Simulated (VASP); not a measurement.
# HfMg3 (Pmm2) in VASP: single point with PBEsol

Aim: the single point of HfMg3 with PBEsol.

All numbers are computed with VASP 6.6.1; they aren't measurements. Logs are shortened: lines on timing, memory, paths and dates and some standing lists are left out, and cuts for length are marked.

## (1) The cell of the first run

It takes space group Pmm2 (No. 25, orthorhombic). The conventional cell has a = 3.026 Å, b = 5.089 Å, c = 5.794 Å, α = 90.00°, β = 90.00°, γ = 90.00°. Within 4.0 Å of Mg (site symmetry mm2) lie 8 Mg at 3.03 to 3.17 Å and 4 Hf at 3.26 to 3.28 Å. Mg (site symmetry mm2) has 8 Mg at 3.03 to 3.35 Å and 4 Hf at 3.13 Å within 4.0 Å. Within 4.0 Å of Mg (site symmetry mm2) lie 10 Mg at 3.03 to 3.35 Å and 2 Hf at 3.12 Å. Hf (site symmetry mm2) has 2 Hf at 3.03 Å and 10 Mg at 3.12 to 3.28 Å within 4.0 Å.

## (2) Single point, PBEsol

INCAR

```
SYSTEM = HfMg3
PREC = Accurate ; ENCUT = 600
EDIFF = 1E-6 ; ISMEAR = -1
SIGMA = 0.05 ; LREAL = .FALSE.
LASPH = .TRUE. ; NELM = 120
ALGO = Normal ; ISIF = 2
LWAVE = .FALSE. ; LCHARG = .FALSE.
GGA = PS ; NBANDS = 16
GGA_COMPAT = .FALSE.
```

KPOINTS

```
regular mesh
0
G
  8 5 4
  0 0 0
```

POSCAR

```
HfMg3
1.0
    3.0257340000      0.0000000000      0.0000000000
    0.0000000000      5.0893230000      0.0000000000
    0.0000000000      0.0000000000      5.7935080000
Mg Hf
3 1
Direct
    0.0000000000      0.0000000000      0.6580850000
    0.0000000000      0.5000000000      0.3328500000
    0.5000000000      0.5000000000      0.8491830000
    0.5000000000      0.0000000000      0.1598820000
```

Potentials or basis: VASP PAW PBE potentials, release 64 (Mg, Hf_pv).

Run with:

```
cat potpaw_PBE.64/Mg/POTCAR potpaw_PBE.64/Hf_pv/POTCAR > POTCAR
mpirun -np 1 vasp_std > vasp.out
```

OUTCAR:

```text
SYSTEM = HfMg3
   PREC = Accurate
   ENCUT = 600
   EDIFF = 1E-6
   ISMEAR = -1
   LREAL = .FALSE.
   LASPH = .TRUE.
   NELM = 120
   ISIF = 2
   GGA = PS

 ion  position               nearest neighbor table
   1  0.000  0.000  0.658-   3 3.16   3 3.16   3 3.16   3 3.16   2 3.17   2 3.17   4 3.26   4 3.26
                             4 3.28   4 3.28
   2  0.000  0.500  0.333-   4 3.13   4 3.13   4 3.13   4 3.13   1 3.17   1 3.17   3 3.18   3 3.18
                             3 3.35   3 3.35
   3  0.500  0.500  0.849-   4 3.12   4 3.12   1 3.16   1 3.16   1 3.16   1 3.16   2 3.18   2 3.18
                             2 3.35   2 3.35
   4  0.500  0.000  0.160-   3 3.12   3 3.12   2 3.13   2 3.13   2 3.13   2 3.13   1 3.26   1 3.26
                             1 3.28   1 3.28

  LATTYP: Found a simple orthorhombic cell.
 ALAT       =     3.0257340000
 B/A-ratio  =     1.6820126951
 C/A-ratio  =     1.9147446537

  Lattice vectors:

 A1 = (   3.0257340000,   0.0000000000,   0.0000000000)
 A2 = (   0.0000000000,   5.0893230000,   0.0000000000)
 A3 = (   0.0000000000,   0.0000000000,   5.7935080000)

Analysis of symmetry for initial positions (statically):
=====================================================================
 Subroutine PRICEL returns:
 Original cell was already a primitive cell.

 Routine SETGRP: Setting up the symmetry group for a
 simple orthorhombic supercell.

 Subroutine GETGRP returns: Found  4 space group operations
 (whereof  4 operations were pure point group operations)
 out of a pool of  8 trial point group operations.

The static configuration has the point symmetry C_2v.

Analysis of symmetry for dynamics (positions and initial velocities):
=====================================================================
 Subroutine PRICEL returns:
 Original cell was already a primitive cell.

 Routine SETGRP: Setting up the symmetry group for a
 simple orthorhombic supercell.

 Subroutine GETGRP returns: Found  4 space group operations
 (whereof  4 operations were pure point group operations)
 out of a pool of  8 trial point group operations.

The dynamic configuration has the point symmetry C_2v.

 Subroutine INISYM returns: Found  4 space group operations
 (whereof  4 operations are pure point group operations),
 and found     1 'primitive' translations

----------------------------------------------------------------------------------------

                                     Primitive cell

  volume of cell :      89.2139

  direct lattice vectors                    reciprocal lattice vectors
     3.025734000  0.000000000  0.000000000     0.330498319  0.000000000  0.000000000
     0.000000000  5.089323000  0.000000000     0.000000000  0.196489789  0.000000000
     0.000000000  0.000000000  5.793508000     0.000000000  0.000000000  0.172606994

  length of vectors
     3.025734000  5.089323000  5.793508000     0.330498319  0.196489789  0.172606994

  position of ions in fractional coordinates (direct lattice)
     0.000000000  0.000000000  0.658085000
     0.000000000  0.500000000  0.332850000
     0.500000000  0.500000000  0.849183000
     0.500000000  0.000000000  0.159882000

  ion indices of the primitive-cell ions
   primitive index   ion index
                 1           1
                 2           2
                 3           3
                 4           4

----------------------------------------------------------------------------------------

 KPOINTS: regular mesh

Automatic generation of k-mesh.
 Grid dimensions read from file:
 generate k-points for:    8    5    4

 Generating k-lattice:

  Cartesian coordinates                     Fractional coordinates (reciprocal lattice)
     0.041312290  0.000000000  0.000000000     0.125000000  0.000000000  0.000000000
     0.000000000  0.039297958  0.000000000     0.000000000  0.200000000  0.000000000
     0.000000000  0.000000000  0.043151748     0.000000000  0.000000000  0.250000000

  Length of vectors
     0.041312290  0.039297958  0.043151748

  Shift w.r.t. Gamma in fractional coordinates (k-lattice)
     0.000000000  0.000000000  0.000000000

 Subroutine IBZKPT returns following result:
 ===========================================

 Found     45 irreducible k-points:

 Following reciprocal coordinates:
            Coordinates               Weight
  0.000000  0.000000  0.000000      1.000000
  0.125000  0.000000  0.000000      2.000000
  0.250000  0.000000  0.000000      2.000000
  0.375000  0.000000  0.000000      2.000000
  0.500000  0.000000  0.000000      1.000000
  0.000000  0.200000  0.000000      2.000000
[... 16 lines left out ...]
  0.250000  0.200000  0.250000      8.000000
  0.375000  0.200000  0.250000      8.000000
 [... further k-points ...]
   k-points           NKPTS =     45   k-points in BZ     NKDIM =     45   number of bands    NBANDS=     16
   number of dos      NEDOS =    301   number of ions     NIONS =      4
   total plane-waves  NPLWV =  48384
   dimension x,y,z NGX =    24 NGY =   42 NGZ =   48
   dimension x,y,z NGXF=    48 NGYF=   84 NGZF=   96
   ions per type =               3   1
   NGX,Y,Z   is equivalent  to a cutoff of  13.19, 13.72, 13.77 a.u.
   NGXF,Y,Z  is equivalent  to a cutoff of  26.37, 27.44, 27.55 a.u.
 SYSTEM =  HfMg3
   PREC   = accura    normal or accurate (medium, high low for compatibility)
   ISTART =      0    job   : 0-new  1-cont  2-samecut
   ICHARG =      2    charge: 1-file 2-atom 10-const
   ISPIN  =      1    spin polarized calculation?
   LNONCOLLINEAR =      F non collinear calculations
   LSORBIT =      F    spin-orbit coupling
   LASPH  =      T    aspherical Exc in radial PAW
   ENCUT  =  600.0 eV  44.10 Ry    6.64 a.u.   6.04 10.16 11.57*2*pi/ulx,y,z
   NELM   =    120;   NELMIN=  2; NELMDL= -5     # of ELM steps
   EDIFF  = 0.1E-05   stopping-criterion for ELM
   LREAL  =      F    real-space projection
   EDIFFG = 0.1E-04   stopping-criterion for IOM
   NSW    =      0    number of steps for IOM
   IBRION =     -1    ionic relax: 0-MD 1-quasi-New 2-CG
   NFREE  =      0    steps in history (QN), initial steepest desc. (CG)
   ISIF   =      2    stress and relaxation
   ISYM   =      2    0-nonsym 1-usesym 2-fastsym
   POTIM  = 0.5000    time-step for ionic-motion
   TEBEG  =    0.0;   TEEND  =   0.0 temperature during run
   PSTRESS=    0.0 pullay stress
   NELECT =      16.0000    total number of electrons
   NUPDOWN=      -1.0000    fix difference up-down
   EMIN   =  10.00;   EMAX   =-10.00  energy-range for DOS
   EFERMI =   0.00;   METHOD = LEGACY
   ISMEAR =    -1;   SIGMA  =   0.05  broadening in eV -4-tet -1-fermi 0-gaus
   EFERMI_NEDOS =   21; number of points for ismear=-14 and -15
   IALGO  =     38    algorithm
   IMIX   =      4    mixing-type and parameters
     AMIX     =   0.40;   BMIX     =  1.00
     AMIX_MAG =   1.60;   BMIX_MAG =  1.00
  volume/ion in A,a.u.               =      22.30       150.51
  Fermi-wavevector in a.u.,A,eV,Ry     =   0.923218  1.744628 11.596662  0.852331
  Thomas-Fermi vector in A             =   2.048830
   LORBIT       =      0    0 simple, 1 ext, 2 COOP (PROOUT), +10 PAW based schemes
   GGA     = PS    functional components
   LHFCALC =     F    Hartree Fock is set to
   AEXX    =    0.0000 exact exchange contribution
   IVDW    =     0    specifies the selected vdW correction
   LEPSILON=     F    determine dielectric tensor
   LRPA    =     F    only Hartree local field effects (RPA)
 non-spin polarized calculation
  energy-cutoff  :      600.00
  volume of cell :       89.21
 maximum number of plane-waves:      3008
   NGX = 13   NGY = 21   NGZ = 23

 number of electron      16.0000000 magnetization

 Free energy of the ion-electron system (eV)
  ---------------------------------------------------
  ext. energy  EPLUGINS =         0.00000000
  ---------------------------------------------------
  free energy    TOTEN  =       -14.93417294 eV

  energy without entropy =      -14.89998385  energy(sigma->0) =      -14.91707840

 E-fermi :   3.0622     XC(G=0):  -9.3448

 val. band max:        3.0601188878   @ k =   0.1250   0.4000   0.5000
 cond. band min:       3.0640594082   @ k =   0.3750   0.0000   0.5000
 fundamental gap:      0.0039405204
 Fermi energy:         3.0622151723

 k-point     1 :       0.0000    0.0000    0.0000
  band No.  band energies     occupation
      1     -27.8519      2.00000
      2     -27.7768      2.00000
      3     -27.3094      2.00000
      4      -3.9053      2.00000
      5      -0.0560      2.00000
      6       0.9848      2.00000
[... 8 lines left out ...]
     15       7.3254      0.00000
     16       9.4453      0.00000

 k-point     2 :       0.1250    0.0000    0.0000
  band No.  band energies     occupation
      1     -27.8418      2.00000
      2     -27.7667      2.00000
      3     -27.4053      2.00000
      4      -3.6156      2.00000
      5       0.2046      2.00000
      6       1.1511      2.00000
[... 8 lines left out ...]
     15       7.6600      0.00000
     16       9.4660      0.00000

 k-point     3 :       0.2500    0.0000    0.0000
  band No.  band energies     occupation
      1     -27.8171      2.00000
      2     -27.7420      2.00000
      3     -27.6310      2.00000
      4      -2.7861      2.00000
      5       0.9077      2.00000
      6       1.4626      2.00000
[... 8 lines left out ...]
     15       8.4381      0.00000
     16       8.4774      0.00000

 k-point     4 :       0.3750    0.0000    0.0000
  band No.  band energies     occupation
      1     -27.8488      2.00000
      2     -27.7923      2.00000
      3     -27.7172      2.00000
      4      -1.4946      2.00000
      5       1.6592      2.00000
      6       1.8769      2.00000
[... 8 lines left out ...]
     15       8.3253      0.00000
     16       8.6361      0.00000

 k-point     5 :       0.5000    0.0000    0.0000
  band No.  band energies     occupation
      1     -27.9368      2.00000
      2     -27.7819      2.00000
      3     -27.7068      2.00000
      4      -0.1028      2.00000
      5       0.5959      2.00000
      6       1.6926      2.00000
[... 8 lines left out ...]
     15       7.3219      0.00000
     16       8.1929      0.00000

 k-point     6 :       0.0000    0.2000    0.0000
  band No.  band energies     occupation
      1     -27.8528      2.00000
      2     -27.7767      2.00000
      3     -27.3094      2.00000
      4      -3.6442      2.00000
      5      -0.2192      2.00000
      6       0.2940      2.00000
[... 8 lines left out ...]
     15       7.5410      0.00000
     16      10.6616      0.00000
[... 267 lines left out ...]
 k-point    21 :       0.0000    0.2000    0.2500
  band No.  band energies     occupation
      1     -27.8528      2.00000
      2     -27.7770      2.00000
      3     -27.3094      2.00000
      4      -3.3421      2.00000
      5      -1.0747      2.00000
      6       0.0357      2.00000
[... 8 lines left out ...]
     15       8.5603      0.00000
     16       9.4437      0.00000

 k-point    22 :       0.1250    0.2000    0.2500
  band No.  band energies     occupation
      1     -27.8425      2.00000
      2     -27.7668      2.00000
      3     -27.4053      2.00000
      4      -3.0562      2.00000
      5      -0.8161      2.00000
      6       0.2925      2.00000
[... 8 lines left out ...]
     15       8.9914      0.00000
     16       9.5823      0.00000

 k-point    23 :       0.2500    0.2000    0.2500
  band No.  band energies     occupation
      1     -27.8178      2.00000
      2     -27.7421      2.00000
      3     -27.6309      2.00000
      4      -2.2464      2.00000
      5      -0.1208      2.00000
      6       0.9819      2.00000
[... 8 lines left out ...]
     15       8.1522      0.00000
     16       8.8974      0.00000

 k-point    24 :       0.3750    0.2000    0.2500
  band No.  band energies     occupation
      1     -27.8486      2.00000
      2     -27.7928      2.00000
      3     -27.7172      2.00000
      4      -1.0022      2.00000
      5       0.8013      2.00000
      6       1.6644      2.00000
[... 8 lines left out ...]
     15       7.6660      0.00000
     16       8.1439      0.00000

 [... further k-points ...]

------------------------ aborting loop because EDIFF is reached ----------------------------------------

  FORCE on cell =-STRESS in cart. coord.  units (eV):
  Direction    XX          YY          ZZ          XY          YZ          ZX
  --------------------------------------------------------------------------------------
  -------------------------------------------------------------------------------------
  Total       -0.7183435     -0.7157692     -0.9003895      0.0000000      0.0000000      0.0000000
  in kB      -12.9006138    -12.8543832    -16.1699483      0.0000000      0.0000000      0.0000000
  external PRESSURE =     -13.9749817 kB  Pullay stress =       0.0000000 kB

 VOLUME and BASIS-vectors are now :
 -----------------------------------------------------------------------------
  energy-cutoff  :      600.00
  volume of cell :       89.21
      direct lattice vectors                 reciprocal lattice vectors
     3.025734000  0.000000000  0.000000000     0.330498319  0.000000000  0.000000000
     0.000000000  5.089323000  0.000000000     0.000000000  0.196489789  0.000000000
     0.000000000  0.000000000  5.793508000     0.000000000  0.000000000  0.172606994

 POSITION                                       TOTAL-FORCE (eV/Angst)
 -----------------------------------------------------------------------------------
      0.00000      0.00000      3.81262         0.000000      0.000000     -0.067446
      0.00000      2.54466      1.92837         0.000000      0.000000      0.064491
      1.51287      2.54466      4.91975         0.000000      0.000000      0.060766
      1.51287      0.00000      0.92628         0.000000      0.000000     -0.057810
 -----------------------------------------------------------------------------------
    total drift:                                0.000000      0.000000     -0.000186

  FREE ENERGIE OF THE ION-ELECTRON SYSTEM (eV)
  ---------------------------------------------------
  free  energy   TOTEN  =       -14.9341729446 eV

  energy  without entropy=      -14.8999838505  energy(sigma->0) =      -14.91707840
```

Run time: 91 s. Hardware: 1 thread of Intel Xeon 8481C, shared host; peak memory 0.26 GiB.

Results:

```
Free energy            : -14.9342 eV
Pressure               : -1.4 GPa
Largest force          : 0.067 eV/Å
Band gap on the k mesh : zero (bands 8 and 9 overlap by 1.28 eV)
```

Forces on the atoms (eV/Å):
```
Mg   0.000  0.000 -0.067
Mg   0.000  0.000  0.064
Mg   0.000  0.000  0.061
Hf   0.000  0.000 -0.058
```

Caveat: the PAW data sets were made with another functional, which shifts forces and pressure a little; spin-orbit coupling is left out, which moves the levels of the heavy elements.
